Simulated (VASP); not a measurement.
# BaCuGe (P-6m2) in VASP: single point with PBEsol

Aim: the single point of BaCuGe with PBEsol.

All numbers are computed with VASP 6.6.1; they aren't measurements. Logs are shortened: lines on timing, memory, paths and dates and some standing lists are left out, and cuts for length are marked.

## 1. The cell of the first run

It takes space group P-6m2 (No. 187, hexagonal). Conventional cell: a = 4.234 Å, b = 4.234 Å, c = 5.046 Å, α = 90.00°, β = 90.00°, γ = 120.00°. Within 4.6 Å of Ba (site symmetry -6m2) lie 6 Cu at 3.51 Å and 6 Ge at 3.51 Å and 6 Ba at 4.23 Å. Within 3.2 Å of Cu (site symmetry -6m2) lie 3 Ge at 2.44 Å. Within 3.2 Å of Ge (site symmetry -6m2) lie 3 Cu at 2.44 Å.

## 2. Single point, PBEsol

Input file INCAR:

```
PREC = Accurate ; ENCUT = 520
EDIFF = 1E-6 ; ISMEAR = -1
SIGMA = 0.1 ; LREAL = F
LASPH = T ; NELM = 80
ALGO = Normal ; ISIF = 2
LWAVE = F ; LCHARG = F
GGA = PS ; NBANDS = 24
```

Input file KPOINTS:

```
regular mesh
0
Gamma
  9 9 7
```

Input file POSCAR:

```
BaCuGe
1.0
    4.2343221800      0.0000000000      0.0000000000
   -2.1171610900      3.6670305800      0.0000000000
    0.0000000000      0.0000000000      5.0455039300
Ba Cu Ge
1 1 1
Direct
    0.0000000000      0.0000000000      0.0000000000
    0.3333333300      0.6666666700      0.5000000000
    0.6666666700      0.3333333300      0.5000000000
```

Potentials or basis: VASP PAW PBE potentials, release 64 (Ba_sv, Cu, Ge_d).

Run with:

```
> cat potpaw_PBE.64/Ba_sv/POTCAR potpaw_PBE.64/Cu/POTCAR potpaw_PBE.64/Ge_d/POTCAR > POTCAR
> mpirun -np 1 vasp_std > vasp.out
```

OUTCAR:

```text
PREC = Accurate
   ENCUT = 520
   EDIFF = 1E-6
   ISMEAR = -1
   LREAL = F
   LASPH = T
   NELM = 80
   ISIF = 2
   GGA = PS

 ion  position               nearest neighbor table
   1  0.000  0.000  0.000-   2 3.51   3 3.51   2 3.51   3 3.51   3 3.51   3 3.51   2 3.51   2 3.51
                             3 3.51   3 3.51   2 3.51   2 3.51
   2  0.333  0.667  0.500-   3 2.44   3 2.44   3 2.44   1 3.51   1 3.51   1 3.51   1 3.51   1 3.51
                             1 3.51
   3  0.667  0.333  0.500-   2 2.44   2 2.44   2 2.44   1 3.51   1 3.51   1 3.51   1 3.51   1 3.51
                             1 3.51

  LATTYP: Found a hexagonal cell.
 ALAT       =     4.2343221800
 C/A-ratio  =     1.1915729875

  Lattice vectors:

 A1 = (   4.2343221800,   0.0000000000,   0.0000000000)
 A2 = (  -2.1171610900,   3.6670305800,   0.0000000000)
 A3 = (   0.0000000000,   0.0000000000,   5.0455039300)

Analysis of symmetry for initial positions (statically):
=====================================================================
 Subroutine PRICEL returns:
 Original cell was already a primitive cell.

 Routine SETGRP: Setting up the symmetry group for a
 hexagonal supercell.

 Subroutine GETGRP returns: Found 12 space group operations
 (whereof 12 operations were pure point group operations)
 out of a pool of 24 trial point group operations.

The static configuration has the point symmetry D_3h.

Analysis of symmetry for dynamics (positions and initial velocities):
=====================================================================
 Subroutine PRICEL returns:
 Original cell was already a primitive cell.

 Routine SETGRP: Setting up the symmetry group for a
 hexagonal supercell.

 Subroutine GETGRP returns: Found 12 space group operations
 (whereof 12 operations were pure point group operations)
 out of a pool of 24 trial point group operations.

The dynamic configuration has the point symmetry D_3h.

 Subroutine INISYM returns: Found 12 space group operations
 (whereof 12 operations are pure point group operations),
 and found     1 'primitive' translations

----------------------------------------------------------------------------------------

                                     Primitive cell

  volume of cell :      78.3435

  direct lattice vectors                    reciprocal lattice vectors
     4.234322180  0.000000000  0.000000000     0.236165308  0.136350104  0.000000000
    -2.117161090  3.667030580  0.000000000     0.000000000  0.272700207  0.000000000
     0.000000000  0.000000000  5.045503930     0.000000000  0.000000000  0.198196258

  length of vectors
     4.234322180  4.234322184  5.045503930     0.272700208  0.272700207  0.198196258

  position of ions in fractional coordinates (direct lattice)
     0.000000000  0.000000000  0.000000000
     0.333333330  0.666666670  0.500000000
     0.666666670  0.333333330  0.500000000

  ion indices of the primitive-cell ions
   primitive index   ion index
                 1           1
                 2           2
                 3           3

----------------------------------------------------------------------------------------

 KPOINTS: regular mesh

Automatic generation of k-mesh.
 Grid dimensions read from file:
 generate k-points for:    9    9    7

 Generating k-lattice:

  Cartesian coordinates                     Fractional coordinates (reciprocal lattice)
     0.026240590  0.015150012  0.000000000     0.111111111  0.000000000  0.000000000
     0.000000000  0.030300023  0.000000000     0.000000000  0.111111111  0.000000000
     0.000000000  0.000000000  0.028313751     0.000000000  0.000000000  0.142857143

  Length of vectors
     0.030300023  0.030300023  0.028313751

  Shift w.r.t. Gamma in fractional coordinates (k-lattice)
     0.000000000  0.000000000  0.000000000

 Subroutine IBZKPT returns following result:
 ===========================================

 Found     48 irreducible k-points:

 Following reciprocal coordinates:
            Coordinates               Weight
  0.000000  0.000000  0.000000      1.000000
  0.111111 -0.000000  0.000000      6.000000
  0.222222 -0.000000  0.000000      6.000000
  0.333333 -0.000000  0.000000      6.000000
  0.444444 -0.000000  0.000000      6.000000
  0.111111  0.111111  0.000000      6.000000
[... 16 lines left out ...]
  0.333333  0.222222  0.142857     24.000000
  0.333333  0.333333  0.142857      4.000000
 [... further k-points ...]
   k-points           NKPTS =     48   k-points in BZ     NKDIM =     48   number of bands    NBANDS=     24
   number of dos      NEDOS =    301   number of ions     NIONS =      3
   total plane-waves  NPLWV =  40960
   dimension x,y,z NGX =    32 NGY =   32 NGZ =   40
   dimension x,y,z NGXF=    64 NGYF=   64 NGZF=   80
   ions per type =               1   1   1
   NGX,Y,Z   is equivalent  to a cutoff of  12.56, 12.56, 13.18 a.u.
   NGXF,Y,Z  is equivalent  to a cutoff of  25.13, 25.13, 26.36 a.u.
 SYSTEM =  unknown system
   PREC   = accura    normal or accurate (medium, high low for compatibility)
   ISTART =      0    job   : 0-new  1-cont  2-samecut
   ICHARG =      2    charge: 1-file 2-atom 10-const
   ISPIN  =      1    spin polarized calculation?
   LNONCOLLINEAR =      F non collinear calculations
   LSORBIT =      F    spin-orbit coupling
   LASPH  =      T    aspherical Exc in radial PAW
   ENCUT  =  520.0 eV  38.22 Ry    6.18 a.u.   7.87  7.87  9.38*2*pi/ulx,y,z
   NELM   =     80;   NELMIN=  2; NELMDL= -5     # of ELM steps
   EDIFF  = 0.1E-05   stopping-criterion for ELM
   LREAL  =      F    real-space projection
   EDIFFG = 0.1E-04   stopping-criterion for IOM
   NSW    =      0    number of steps for IOM
   IBRION =     -1    ionic relax: 0-MD 1-quasi-New 2-CG
   NFREE  =      0    steps in history (QN), initial steepest desc. (CG)
   ISIF   =      2    stress and relaxation
   ISYM   =      2    0-nonsym 1-usesym 2-fastsym
   POTIM  = 0.5000    time-step for ionic-motion
   TEBEG  =    0.0;   TEEND  =   0.0 temperature during run
   PSTRESS=    0.0 pullay stress
   NELECT =      35.0000    total number of electrons
   NUPDOWN=      -1.0000    fix difference up-down
   EMIN   =  10.00;   EMAX   =-10.00  energy-range for DOS
   EFERMI =   0.00;   METHOD = LEGACY
   ISMEAR =    -1;   SIGMA  =   0.10  broadening in eV -4-tet -1-fermi 0-gaus
   EFERMI_NEDOS =   21; number of points for ismear=-14 and -15
   IALGO  =     38    algorithm
   IMIX   =      4    mixing-type and parameters
     AMIX     =   0.40;   BMIX     =  1.00
     AMIX_MAG =   1.60;   BMIX_MAG =  1.00
  volume/ion in A,a.u.               =      26.11       176.23
  Fermi-wavevector in a.u.,A,eV,Ry     =   1.251497  2.364987 21.310057  1.566245
  Thomas-Fermi vector in A             =   2.385442
   LORBIT       =      0    0 simple, 1 ext, 2 COOP (PROOUT), +10 PAW based schemes
   GGA     = PS    functional components
   LHFCALC =     F    Hartree Fock is set to
   AEXX    =    0.0000 exact exchange contribution
   IVDW    =     0    specifies the selected vdW correction
   LEPSILON=     F    determine dielectric tensor
   LRPA    =     F    only Hartree local field effects (RPA)
 non-spin polarized calculation
  energy-cutoff  :      520.00
  volume of cell :       78.34
 maximum number of plane-waves:      2142
 NGX is ok and might be reduce to    32
   NGX = 15   NGY = 15   NGZ = 19

 number of electron      34.9999978 magnetization

 Free energy of the ion-electron system (eV)
  ---------------------------------------------------
  ext. energy  EPLUGINS =         0.00000000
  ---------------------------------------------------
  free energy    TOTEN  =       -12.45214245 eV

  energy without entropy =      -12.39134736  energy(sigma->0) =      -12.42174491

 E-fermi :   3.5763     XC(G=0):  -9.8512

 val. band max:        3.5611456063   @ k =   0.4444  -0.0000   0.1429
 cond. band min:       3.5773484323   @ k =   0.3333  -0.0000   0.2857
 fundamental gap:      0.0162028260
 Fermi energy:         3.5762962764

 k-point     1 :       0.0000    0.0000    0.0000
  band No.  band energies     occupation
      1     -24.0324      2.00000
      2     -19.9932      2.00000
      3     -19.9932      2.00000
      4     -19.9681      2.00000
      5     -19.9659      2.00000
      6     -19.9659      2.00000
[... 16 lines left out ...]
     23       8.2691      0.00000
     24       8.2691      0.00000

 k-point     2 :       0.1111   -0.0000    0.0000
  band No.  band energies     occupation
      1     -24.0256      2.00000
      2     -19.9934      2.00000
      3     -19.9930      2.00000
      4     -19.9679      2.00000
      5     -19.9661      2.00000
      6     -19.9659      2.00000
[... 16 lines left out ...]
     23       8.1647      0.00000
     24       8.3857      0.00000

 k-point     3 :       0.2222   -0.0000    0.0000
  band No.  band energies     occupation
      1     -24.0082      2.00000
      2     -19.9940      2.00000
      3     -19.9923      2.00000
      4     -19.9672      2.00000
      5     -19.9666      2.00000
      6     -19.9661      2.00000
[... 16 lines left out ...]
     23       7.9726      0.00000
     24       8.1285      0.00000

 k-point     4 :       0.3333   -0.0000    0.0000
  band No.  band energies     occupation
      1     -23.9882      2.00000
      2     -19.9945      2.00000
      3     -19.9915      2.00000
      4     -19.9671      2.00000
      5     -19.9664      2.00000
      6     -19.9663      2.00000
[... 16 lines left out ...]
     23       7.9721      0.00000
     24       8.6188      0.00000

 k-point     5 :       0.4444   -0.0000    0.0000
  band No.  band energies     occupation
      1     -23.9751      2.00000
      2     -19.9949      2.00000
      3     -19.9910      2.00000
      4     -19.9674      2.00000
      5     -19.9664      2.00000
      6     -19.9659      2.00000
[... 16 lines left out ...]
     23       8.6009      0.00000
     24       9.4261      0.00000

 k-point     6 :       0.1111    0.1111    0.0000
  band No.  band energies     occupation
      1     -24.0135      2.00000
      2     -19.9937      2.00000
      3     -19.9925      2.00000
      4     -19.9674      2.00000
      5     -19.9664      2.00000
      6     -19.9661      2.00000
[... 16 lines left out ...]
     23       8.1983      0.00000
     24       8.7358      0.00000
[... 379 lines left out ...]
 k-point    21 :       0.4444    0.1111    0.1429
  band No.  band energies     occupation
      1     -23.9711      2.00000
      2     -19.9947      2.00000
      3     -19.9912      2.00000
      4     -19.9672      2.00000
      5     -19.9665      2.00000
      6     -19.9657      2.00000
[... 16 lines left out ...]
     23       9.5788      0.00000
     24      10.1744      0.00000

 k-point    22 :       0.2222    0.2222    0.1429
  band No.  band energies     occupation
      1     -23.9788      2.00000
      2     -19.9941      2.00000
      3     -19.9919      2.00000
      4     -19.9670      2.00000
      5     -19.9665      2.00000
      6     -19.9660      2.00000
[... 16 lines left out ...]
     23       9.6643      0.00000
     24       9.7162      0.00000

 k-point    23 :       0.3333    0.2222    0.1429
  band No.  band energies     occupation
      1     -23.9688      2.00000
      2     -19.9939      2.00000
      3     -19.9919      2.00000
      4     -19.9671      2.00000
      5     -19.9667      2.00000
      6     -19.9657      2.00000
[... 16 lines left out ...]
     23       9.7291      0.00000
     24      10.7540      0.00000

 k-point    24 :       0.3333    0.3333    0.1429
  band No.  band energies     occupation
      1     -23.9654      2.00000
      2     -19.9930      2.00000
      3     -19.9928      2.00000
      4     -19.9671      2.00000
      5     -19.9668      2.00000
      6     -19.9656      2.00000
[... 16 lines left out ...]
     23      10.2990      0.00000
     24      10.7416      0.00000

 [... further k-points ...]

------------------------ aborting loop because EDIFF is reached ----------------------------------------

  FORCE on cell =-STRESS in cart. coord.  units (eV):
  Direction    XX          YY          ZZ          XY          YZ          ZX
  --------------------------------------------------------------------------------------
  -------------------------------------------------------------------------------------
  Total       -0.6272953     -0.6272953     -1.0840214     -0.0000000      0.0000000      0.0000000
  in kB      -12.8286112    -12.8286112    -22.1689680     -0.0000000      0.0000000      0.0000000
  external PRESSURE =     -15.9420635 kB  Pullay stress =       0.0000000 kB

 VOLUME and BASIS-vectors are now :
 -----------------------------------------------------------------------------
  energy-cutoff  :      520.00
  volume of cell :       78.34
      direct lattice vectors                 reciprocal lattice vectors
     4.234322180  0.000000000  0.000000000     0.236165308  0.136350104  0.000000000
    -2.117161090  3.667030580  0.000000000     0.000000000  0.272700207  0.000000000
     0.000000000  0.000000000  5.045503930     0.000000000  0.000000000  0.198196258

 POSITION                                       TOTAL-FORCE (eV/Angst)
 -----------------------------------------------------------------------------------
      0.00000      0.00000      0.00000        -0.000000     -0.000000      0.000000
     -0.00000      2.44469      2.52275        -0.000000     -0.000000      0.000000
      2.11716      1.22234      2.52275         0.000000      0.000000      0.000000
 -----------------------------------------------------------------------------------
    total drift:                               -0.000007      0.000004     -0.000000

  FREE ENERGIE OF THE ION-ELECTRON SYSTEM (eV)
  ---------------------------------------------------
  free  energy   TOTEN  =       -12.4521424502 eV

  energy  without entropy=      -12.3913473612  energy(sigma->0) =      -12.42174491
```

It took 1.7 min on 1 thread of Intel Xeon 8259CL, shared host; peak memory 0.27 GiB.

What came out:

```
Free energy            : -12.4521 eV
Pressure               : -1.6 GPa
Band gap on the k mesh : zero (an odd number of electrons rules out a gap without spin polarisation)
```

Stress tensor (GPa, compression positive):
```
-1.28  0.00  0.00
 0.00 -1.28  0.00
 0.00  0.00 -2.22
```

Levels at points of the mesh, in eV from the Fermi level:
| k point | band 13 | band 14 | band 15 | band 16 | band 17 | band 18 | band 19 | band 20 | band 21 | band 22 |
| --- | --- | --- | --- | --- | --- | --- | --- | --- | --- | --- |
| (0.00, 0.00, 0.00) | -2.85 | -2.66 | -2.66 | -0.24 | 0.49 | 1.03 | 1.03 | 2.40 | 4.53 | 4.53 |

Caveat: the PAW data sets were made with another functional, which shifts forces and pressure a little; spin-orbit coupling is left out, which moves the levels of the heavy elements.
